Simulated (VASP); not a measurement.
# LiHS (Ama2) in VASP: single point with PBEsol

Aim: the single point of LiHS with PBEsol.

Everything below comes from runs of VASP 6.6.1. Logs are shortened: lines on timing, memory, paths and dates and some standing lists are left out, and cuts for length are marked.

### Step 1. The cell of the first run

Symmetry: Ama2, No. 40, orthorhombic system. Conventional cell: a = 6.157 Å, b = 5.618 Å, c = 5.515 Å, α = 90.00°, β = 90.00°, γ = 90.00°. Within 3.3 Å of Li (site symmetry 2) lie 4 S at 2.49 to 2.51 Å and 4 H at 2.86 to 2.92 Å and 2 Li at 3.08 Å. Within 1.8 Å of H (site symmetry m) lie 1 S at 1.35 Å. S (site symmetry m) has 1 H at 1.35 Å within 1.8 Å.

### Step 2. Single point, PBEsol

Contents of INCAR:

```
PREC = Accurate ; ENCUT = 520
EDIFF = 1E-6 ; ISMEAR = 0
SIGMA = 0.01 ; LREAL = F
LASPH = T ; NELM = 60
ALGO = Normal ; ISIF = 2
LWAVE = F ; LCHARG = T
GGA = PS ; LELF = T
LVHAR = T ; NBANDS = 19
LUSENCCL = F
```

Contents of KPOINTS:

```
Automatic mesh
0
Gamma
  2 2 2
```

Contents of POSCAR:

```
LiHS
1.0
    6.1568700000      0.0000000000      0.0000000000
    0.0000000000      2.8092050000      2.7573900000
    0.0000000000     -2.8092050000      2.7573900000
Li H S
2 2 2
Direct
    0.5000000000      0.5016600000      0.5016600000
    0.0000000000      0.5016600000      0.5016600000
    0.2500000000      0.1330900000      0.9834900000
    0.7500000000      0.9834900000      0.1330900000
    0.7500000000      0.9987600000      0.4753400000
    0.2500000000      0.4753400000      0.9987600000
```

Potentials or basis: VASP PAW PBE potentials, release 64 (Li_sv, H, S).

The run is started by

```
$ cat potpaw_PBE.64/Li_sv/POTCAR potpaw_PBE.64/H/POTCAR potpaw_PBE.64/S/POTCAR > POTCAR
$ mpirun -np 1 vasp_std > vasp.out
```

OUTCAR:

```text
PREC = Accurate
   ENCUT = 520
   EDIFF = 1E-6
   ISMEAR = 0
   LREAL = F
   LASPH = T
   NELM = 60
   ISIF = 2
   GGA = PS

 ion  position               nearest neighbor table
   1  0.500  0.502  0.502-   5 2.49   6 2.49   6 2.51   5 2.51
   2  0.000  0.502  0.502-   5 2.49   6 2.49   6 2.51   5 2.51
   3  0.250  0.133  0.983-   6 1.35
   4  0.750  0.983  0.133-   5 1.35
   5  0.750  0.999  0.475-   4 1.35   2 2.49   1 2.49   2 2.51   1 2.51
   6  0.250  0.475  0.999-   3 1.35   2 2.49   1 2.49   2 2.51   1 2.51

  LATTYP: Found a base centered orthorhombic cell.
 ALAT       =     5.5147800000
 B/A-ratio  =     1.0187913208
 C/A-ratio  =     1.1164307552

  Lattice vectors:

 A1 = (   0.0000000000,   2.8092050000,   2.7573900000)
 A2 = (   0.0000000000,  -2.8092050000,   2.7573900000)
 A3 = (   6.1568700000,   0.0000000000,   0.0000000000)

Analysis of symmetry for initial positions (statically):
=====================================================================
 Subroutine PRICEL returns:
 Original cell was already a primitive cell.

 Routine SETGRP: Setting up the symmetry group for a
 base centered orthorhombic supercell.

 Subroutine GETGRP returns: Found  4 space group operations
 (whereof  2 operations were pure point group operations)
 out of a pool of  8 trial point group operations.

The static configuration has the point symmetry C_2 .
 The point group associated with its full space group is C_2v.

Analysis of symmetry for dynamics (positions and initial velocities):
=====================================================================
 Subroutine PRICEL returns:
 Original cell was already a primitive cell.

 Routine SETGRP: Setting up the symmetry group for a
 base centered orthorhombic supercell.

 Subroutine GETGRP returns: Found  4 space group operations
 (whereof  2 operations were pure point group operations)
 out of a pool of  8 trial point group operations.

The dynamic configuration has the point symmetry C_2 .
 The point group associated with its full space group is C_2v.

 Subroutine INISYM returns: Found  4 space group operations
 (whereof  2 operations are pure point group operations),
 and found     1 'primitive' translations

----------------------------------------------------------------------------------------

                                     Primitive cell

  volume of cell :      95.3831

  direct lattice vectors                    reciprocal lattice vectors
     6.156870000  0.000000000  0.000000000     0.162420191  0.000000000 -0.000000000
     0.000000000  2.809205000  2.757390000    -0.000000000  0.177986299  0.181330896
     0.000000000 -2.809205000  2.757390000     0.000000000 -0.177986299  0.181330896

  length of vectors
     6.156870000  3.936347589  3.936347589     0.162420191  0.254086632  0.254086632

  position of ions in fractional coordinates (direct lattice)
     0.500000000  0.501660000  0.501660000
     0.000000000  0.501660000  0.501660000
     0.250000000  0.133090000  0.983490000
     0.750000000  0.983490000  0.133090000
     0.750000000  0.998760000  0.475340000
     0.250000000  0.475340000  0.998760000

  ion indices of the primitive-cell ions
   primitive index   ion index
                 1           1
                 2           2
                 3           3
                 4           4
                 5           5
                 6           6

----------------------------------------------------------------------------------------

 KPOINTS: Automatic mesh

Automatic generation of k-mesh.
 Grid dimensions read from file:
 generate k-points for:    2    2    2

 Generating k-lattice:

  Cartesian coordinates                     Fractional coordinates (reciprocal lattice)
     0.081210095  0.000000000 -0.000000000     0.500000000  0.000000000  0.000000000
    -0.000000000  0.088993149  0.090665448     0.000000000  0.500000000  0.000000000
     0.000000000 -0.088993149  0.090665448     0.000000000  0.000000000  0.500000000

  Length of vectors
     0.081210095  0.127043316  0.127043316

  Shift w.r.t. Gamma in fractional coordinates (k-lattice)
     0.000000000  0.000000000  0.000000000

 Subroutine IBZKPT returns following result:
 ===========================================

 Found      6 irreducible k-points:

 Following reciprocal coordinates:
            Coordinates               Weight
  0.000000  0.000000  0.000000      1.000000
  0.500000  0.000000  0.000000      1.000000
  0.000000  0.500000  0.000000      2.000000
  0.500000  0.500000  0.000000      2.000000
  0.000000  0.500000  0.500000      1.000000
  0.500000  0.500000  0.500000      1.000000
   k-points           NKPTS =      6   k-points in BZ     NKDIM =      6   number of bands    NBANDS=     19
   number of dos      NEDOS =    301   number of ions     NIONS =      6
   total plane-waves  NPLWV =  43200
   dimension x,y,z NGX =    48 NGY =   30 NGZ =   30
   dimension x,y,z NGXF=    96 NGYF=   60 NGZF=   60
   ions per type =               2   2   2
   NGX,Y,Z   is equivalent  to a cutoff of  12.96, 12.67, 12.67 a.u.
   NGXF,Y,Z  is equivalent  to a cutoff of  25.92, 25.34, 25.34 a.u.
 SYSTEM =  unknown system
   PREC   = accura    normal or accurate (medium, high low for compatibility)
   ISTART =      0    job   : 0-new  1-cont  2-samecut
   ICHARG =      2    charge: 1-file 2-atom 10-const
   ISPIN  =      1    spin polarized calculation?
   LNONCOLLINEAR =      F non collinear calculations
   LSORBIT =      F    spin-orbit coupling
   LASPH  =      T    aspherical Exc in radial PAW
   ENCUT  =  520.0 eV  38.22 Ry    6.18 a.u.  11.45  7.32  7.32*2*pi/ulx,y,z
   NELM   =     60;   NELMIN=  2; NELMDL= -5     # of ELM steps
   EDIFF  = 0.1E-05   stopping-criterion for ELM
   LREAL  =      F    real-space projection
   EDIFFG = 0.1E-04   stopping-criterion for IOM
   NSW    =      0    number of steps for IOM
   IBRION =     -1    ionic relax: 0-MD 1-quasi-New 2-CG
   NFREE  =      0    steps in history (QN), initial steepest desc. (CG)
   ISIF   =      2    stress and relaxation
   ISYM   =      2    0-nonsym 1-usesym 2-fastsym
   POTIM  = 0.5000    time-step for ionic-motion
   TEBEG  =    0.0;   TEEND  =   0.0 temperature during run
   PSTRESS=    0.0 pullay stress
   NELECT =      20.0000    total number of electrons
   NUPDOWN=      -1.0000    fix difference up-down
   EMIN   =  10.00;   EMAX   =-10.00  energy-range for DOS
   EFERMI =   0.00;   METHOD = LEGACY
   ISMEAR =     0;   SIGMA  =   0.01  broadening in eV -4-tet -1-fermi 0-gaus
   EFERMI_NEDOS =   21; number of points for ismear=-14 and -15
   IALGO  =     38    algorithm
   IMIX   =      4    mixing-type and parameters
     AMIX     =   0.40;   BMIX     =  1.00
     AMIX_MAG =   1.60;   BMIX_MAG =  1.00
  volume/ion in A,a.u.               =      15.90       107.28
  Fermi-wavevector in a.u.,A,eV,Ry     =   0.972585  1.837919 12.870048  0.945922
  Thomas-Fermi vector in A             =   2.102896
   LORBIT       =      0    0 simple, 1 ext, 2 COOP (PROOUT), +10 PAW based schemes
   GGA     = PS    functional components
   LHFCALC =     F    Hartree Fock is set to
   AEXX    =    0.0000 exact exchange contribution
   IVDW    =     0    specifies the selected vdW correction
   LEPSILON=     F    determine dielectric tensor
   LRPA    =     F    only Hartree local field effects (RPA)
 non-spin polarized calculation
 Gauss-broadening in eV      SIGMA  =   0.01
  energy-cutoff  :      520.00
  volume of cell :       95.38
 maximum number of plane-waves:      2595
 NGX is ok and might be reduce to    48
   NGX = 23   NGY = 15   NGZ = 15

 number of electron      19.9999986 magnetization

 Free energy of the ion-electron system (eV)
  ---------------------------------------------------
  ext. energy  EPLUGINS =         0.00000000
  ---------------------------------------------------
  free energy    TOTEN  =       -23.45511317 eV

  energy without entropy =      -23.45511317  energy(sigma->0) =      -23.45511317

 E-fermi :   0.3009     XC(G=0):  -7.8630

 val. band max:        0.2354775316   @ k =   0.0000   0.0000   0.0000
 cond. band min:       3.5742254865   @ k =   0.0000   0.0000   0.0000
 fundamental gap:      3.3387479549
 Fermi energy:         0.3009192799

 k-point     1 :       0.0000    0.0000    0.0000
  band No.  band energies     occupation
      1     -43.4373      2.00000
      2     -43.4307      2.00000
      3     -11.9398      2.00000
      4     -11.5229      2.00000
      5      -2.9290      2.00000
      6      -2.8806      2.00000
[... 11 lines left out ...]
     18      10.6865      0.00000
     19      11.8867      0.00000

 k-point     2 :       0.5000    0.0000    0.0000
  band No.  band energies     occupation
      1     -43.4339      2.00000
      2     -43.4339      2.00000
      3     -11.7398      2.00000
      4     -11.7398      2.00000
      5      -2.8888      2.00000
      6      -2.8888      2.00000
[... 11 lines left out ...]
     18       9.0020      0.00000
     19      10.3058      0.00000

 k-point     3 :       0.0000    0.5000    0.0000
  band No.  band energies     occupation
      1     -43.4369      2.00000
      2     -43.4303      2.00000
      3     -11.5969      2.00000
      4     -11.3492      2.00000
      5      -4.7873      2.00000
      6      -2.7454      2.00000
[... 11 lines left out ...]
     18       9.2111      0.00000
     19       9.7425      0.00000

 k-point     4 :       0.5000    0.5000    0.0000
  band No.  band energies     occupation
      1     -43.4336      2.00000
      2     -43.4336      2.00000
      3     -11.5726      2.00000
      4     -11.3682      2.00000
      5      -4.8796      2.00000
      6      -2.7540      2.00000
[... 11 lines left out ...]
     18       9.1571      0.00000
     19      10.1659      0.00000

 k-point     5 :       0.0000    0.5000    0.5000
  band No.  band energies     occupation
      1     -43.4365      2.00000
      2     -43.4301      2.00000
      3     -11.2296      2.00000
      4     -11.2153      2.00000
      5      -4.8545      2.00000
      6      -4.2096      2.00000
[... 11 lines left out ...]
     18      11.1544      0.00000
     19      11.3822      0.00000

 k-point     6 :       0.5000    0.5000    0.5000
  band No.  band energies     occupation
      1     -43.4332      2.00000
      2     -43.4332      2.00000
      3     -11.2200      2.00000
      4     -11.2200      2.00000
      5      -4.5531      2.00000
      6      -4.5531      2.00000
[... 11 lines left out ...]
     18       9.0655      0.00000
     19      10.4180      0.00000

------------------------ aborting loop because EDIFF is reached ----------------------------------------

  FORCE on cell =-STRESS in cart. coord.  units (eV):
  Direction    XX          YY          ZZ          XY          YZ          ZX
  --------------------------------------------------------------------------------------
  -------------------------------------------------------------------------------------
  Total       -0.9426678      1.2059882      1.0813707      0.0000000      0.0000000      0.0000000
  in kB      -15.8342559     20.2573228     18.1640867      0.0000000      0.0000000      0.0000000
  external PRESSURE =       7.5290512 kB  Pullay stress =       0.0000000 kB

 VOLUME and BASIS-vectors are now :
 -----------------------------------------------------------------------------
  energy-cutoff  :      520.00
  volume of cell :       95.38
      direct lattice vectors                 reciprocal lattice vectors
     6.156870000  0.000000000  0.000000000     0.162420191  0.000000000 -0.000000000
     0.000000000  2.809205000  2.757390000    -0.000000000  0.177986299  0.181330896
     0.000000000 -2.809205000  2.757390000     0.000000000 -0.177986299  0.181330896

 POSITION                                       TOTAL-FORCE (eV/Angst)
 -----------------------------------------------------------------------------------
      3.07843      0.00000      2.76654         0.000000      0.000000     -0.016249
      0.00000      0.00000      2.76654         0.000000      0.000000     -0.016249
      1.53922     -2.38895      3.07885         0.000000      0.123015      0.132989
      4.61765      2.38895      3.07885        -0.000000     -0.123015      0.132989
      4.61765      1.47039      4.06467         0.000000      0.134736     -0.116741
      1.53922     -1.47039      4.06467        -0.000000     -0.134736     -0.116741
 -----------------------------------------------------------------------------------
    total drift:                                0.000000      0.000006      0.000503

  FREE ENERGIE OF THE ION-ELECTRON SYSTEM (eV)
  ---------------------------------------------------
  free  energy   TOTEN  =       -23.4551131656 eV

  energy  without entropy=      -23.4551131656  energy(sigma->0) =      -23.45511317
```

Run time: 19 s. Hardware: 1 × NVIDIA H100 80GB with 1 thread of AMD EPYC 7R13 (Zen 3), shared host; peak memory 1.2 GiB.

What came out:

* Free energy: -23.4551 eV
* Largest force: 0.181 eV/Å
* Band gap on the k mesh: 3.34 eV

Forces in eV/Å, atoms in the order of the input:
```
Li   0.000  0.000 -0.016
Li   0.000  0.000 -0.016
H    0.000  0.123  0.133
H    0.000 -0.123  0.133
S    0.000  0.135 -0.117
S    0.000 -0.135 -0.117
```

Caveat: the k points lie up to 0.80 Å⁻¹ apart; the cutoff is under 1.25 times the usual one of these potentials, so pressure, stress and relaxed cells hold a basis-set (Pulay) error; the PAW data sets were made with another functional, which shifts forces and pressure a little. Expect the measured gap to be larger: semilocal functionals such as PBEsol lack the derivative discontinuity.
